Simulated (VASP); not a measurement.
# SrNbO3: the relaxed cell at several levels of theory, part 3 of 3

Which functional gives which lattice for SrNbO3? The starting structure is a computed structure from the Materials Project. The first relaxation on each setting starts from this cell expanded by 3 % in volume.

VASP 6.6.1.

Results so far: PBEsol 12.97 Å³ an atom; LDA 12.68 Å³ an atom; PBE 13.40 Å³ an atom; PBEsol + D3(BJ) 12.75 Å³ an atom; r2SCAN 13.18 Å³ an atom; PBEsol+U (Nb d 2 eV) 13.09 Å³ an atom; LDA+U (Nb d 2 eV) 12.79 Å³ an atom.

## 9. Relaxation with r2SCAN + rVV10

Level of this step: r2SCAN with rVV10; plane waves and PAW (Nb_sv, Sr_sv, O) (VASP).

rVV10 adds a nonlocal correlation energy for dispersion. This run starts from the cell of an earlier relaxation, which isn't shown; the restart sets up the plane waves anew.

INCAR reads:

```
SYSTEM = SrNbO3
PREC = Accurate
ENCUT = 520
EDIFF = 1E-06
NELM = 100
ISMEAR = 1
SIGMA = 0.15
LREAL = .FALSE.
ALGO = Normal
METAGGA = R2SCAN
LUSE_VDW = .TRUE.
IVDW_NL = 2
BPARAM = 11.95
CPARAM = 0.0093
LASPH = .TRUE.
NBANDS = 26
LORBIT = 11
LWAVE = .FALSE.
LCHARG = .FALSE.
KPAR = 8
IBRION = 2
NSW = 50
ISIF = 3
EDIFFG = -0.006
```

POSCAR reads:

```
SrNbO3
1.0
    4.0287358964      0.0000000000      0.0000000000
    0.0000000000      4.0287358964      0.0000000000
    0.0000000000      0.0000000000      4.0287358964
Nb Sr O
1 1 3
Direct
    0.0000000000      0.0000000000      0.0000000000
    0.5000000000      0.5000000000      0.5000000000
    0.5000000000      0.0000000000      0.0000000000
    0.0000000000      0.0000000000      0.5000000000
    0.0000000000      0.5000000000      0.0000000000
```

KPOINTS reads:

```
Automatic mesh
0
Gamma
8 8 8
0 0 0
```

Potentials, in the order of the species: Nb_sv, Sr_sv and O (PBE family, release 64).

On the command line:

```console
> mpirun -np 8 vasp_std
```

The log of the run:

```text
[banner, memory and clock lines left out]
running    8 mpi-ranks, on    1 nodes
[...]
[... a notice as in an earlier step ...]

|                                                                             |
|               ----> ADVICE to this user running VASP <----                  |
|                                                                             |
|     You have switched on vdW-DFT.                                           |
|     This routine was written and supplied by Jiri Klimes. We recommend      |
|     that you carefully read and cite the following publications:            |
|       J. Klimes, D.R. Bowler, A. Michelides                                 |
|          J. Phys.: Cond Matt. 22 022201 (2010)                              |
|       J. Klimes, D.R. Bowler, A. Michelides                                 |
|          Phys. Rev. B. 83, 195131 (2011)                                    |
|     and references therein.                                                 |
[...]
Total rVV10 correction in eV:      0.9463239    41.1371648
Total rVV10 correction in eV:      0.9463239    41.1371648
Total rVV10 correction in eV:      0.9463239    41.1371648
DAV:   7    -0.724983438816E+02   -0.23039E-06   -0.26869E-07  1034   0.407E-03
Total rVV10 correction in eV:      0.9463220    41.1371648
Total rVV10 correction in eV:      0.9463220    41.1371648
Total rVV10 correction in eV:      0.9463220    41.1371648
Total rVV10 correction in eV:      0.9463220    41.1371648
Total rVV10 correction in eV:      0.9463220    41.1371648
Total rVV10 correction in eV:      0.9463220    41.1371648
Total rVV10 correction in eV:      0.9463220    41.1371648
Total rVV10 correction in eV:      0.9463220    41.1371648
Total rVV10 correction in eV:      0.9463224    41.1371648
Total rVV10 correction in eV:      0.9463224    41.1371648
Total rVV10 correction in eV:      0.9463224    41.1371648
Total rVV10 correction in eV:      0.9463224    41.1371648
Total rVV10 correction in eV:      0.9463224    41.1371648
Total rVV10 correction in eV:      0.9463224    41.1371648
Total rVV10 correction in eV:      0.9463224    41.1371648
Total rVV10 correction in eV:      0.9463224    41.1371648
   3 F= -.72498344E+02 E0= -.72497848E+02  d E =-.531160E-05
[...]
reached required accuracy - stopping structural energy minimisation
```

It took 73 s on 8 MPI ranks of Intel Xeon 6975P-C (Granite Rapids), shared host; peak memory 2.6 GiB; 9.6 min of CPU time.

Parts of OUTCAR (step 9):

```text
  Total        0.0033141      0.0033141      0.0033141      0.0000000      0.0000000     -0.0000000
  in kB        0.0811737      0.0811737      0.0811737      0.0000000      0.0000000     -0.0000000
  external PRESSURE =       0.0811737 kB  Pullay stress =       0.0000000 kB

 POSITION                                       TOTAL-FORCE (eV/Angst)
 -----------------------------------------------------------------------------------
      0.00000      0.00000      0.00000        -0.000000      0.000000      0.000000
      2.01460      2.01460      2.01460        -0.000000      0.000000      0.000000
      2.01460      0.00000     -0.00000         0.000000     -0.000000      0.000000
     -0.00000      0.00000      2.01460        -0.000000      0.000000      0.000000
      0.00000      2.01460      0.00000         0.000000     -0.000000      0.000000
 -----------------------------------------------------------------------------------
    total drift:                                0.000000     -0.000000      0.000000

  FREE ENERGIE OF THE ION-ELECTRON SYSTEM (eV)
  ---------------------------------------------------
  free  energy   TOTEN  =       -72.4983438816 eV

  energy  without entropy=      -72.4968562057  energy(sigma->0) =      -72.49784799

[... 2 parts as in an earlier step ...]

[... 2 further parts left out ...]
[key lines of the parts left out:]
E-fermi :   8.1259
```

With r2SCAN + rVV10 the relaxed cell holds 13.082 Å³ an atom, -2.96 % against the starting cell, with a = 4.029 Å. That is +0.87 % from PBEsol.

## 10. Comparison

| level | volume (Å³/atom) | against the starting cell (%) | a (Å) | pressure left (GPa) | core minutes |
| --- | --- | --- | --- | --- | --- |
| PBEsol | 12.97 | -3.79 | 4.0176 | 0.07 | 3.17 |
| LDA | 12.68 | -5.94 | 3.9874 | 0.01 | 2.45 |
| PBE | 13.401 | -0.59 | 4.0617 | -0.04 | 2.61 |
| PBEsol + D3(BJ) | 12.747 | -5.45 | 3.9944 | 0.04 | 3.07 |
| r2SCAN | 13.176 | -2.26 | 4.0388 | -0.05 | 9.65 |
| PBEsol+U (Nb d 2 eV) | 13.092 | -2.88 | 4.0302 | 0.02 | 3.81 |
| LDA+U (Nb d 2 eV) | 12.793 | -5.1 | 3.9993 | 0.02 | 2.32 |
| r2SCAN + rVV10 | 13.082 | -2.96 | 4.0292 | 0.01 | 26.4 |

Core minutes are wall time times ranks, summed over the relaxations behind a row (those for a bulk modulus apart), on shared hosts.

## 11. What came out

```json
{"volume, PBEsol": "12.97 Å³/atom", "volume, LDA": "12.68 Å³/atom", "volume, PBE": "13.40 Å³/atom", "volume, PBEsol + D3(BJ)": "12.75 Å³/atom", "volume, r2SCAN": "13.18 Å³/atom", "volume, PBEsol+U (Nb d 2 eV)": "13.09 Å³/atom", "volume, LDA+U (Nb d 2 eV)": "12.79 Å³/atom", "volume, r2SCAN + rVV10": "13.08 Å³/atom"}
```

Across 8 levels the volume of SrNbO3 spans 5.7 %, from 12.68 Å³ an atom (LDA) to 13.40 Å³ (PBE). Adding D3(BJ) to PBEsol changes the volume by -1.7 %. Adding rVV10 to r2SCAN changes the volume by -0.7 %. All runs keep the symmetry of the start, so they can't find a distortion of lower symmetry. Further runs on this material are not shown.

[Lines on the potential files, build, host, timing and source positions are cut from VASP's logs without a mark.]

[Logs are printed without paths, hosts, clocks, repeated set-up lines and the standing remarks that a program may print on its own settings, such as how far it seeks lower states.]

[Hosts, paths, dates, database ids (printed as entryN), source tags and the programs' standing remarks are cut or masked in the printed files.]
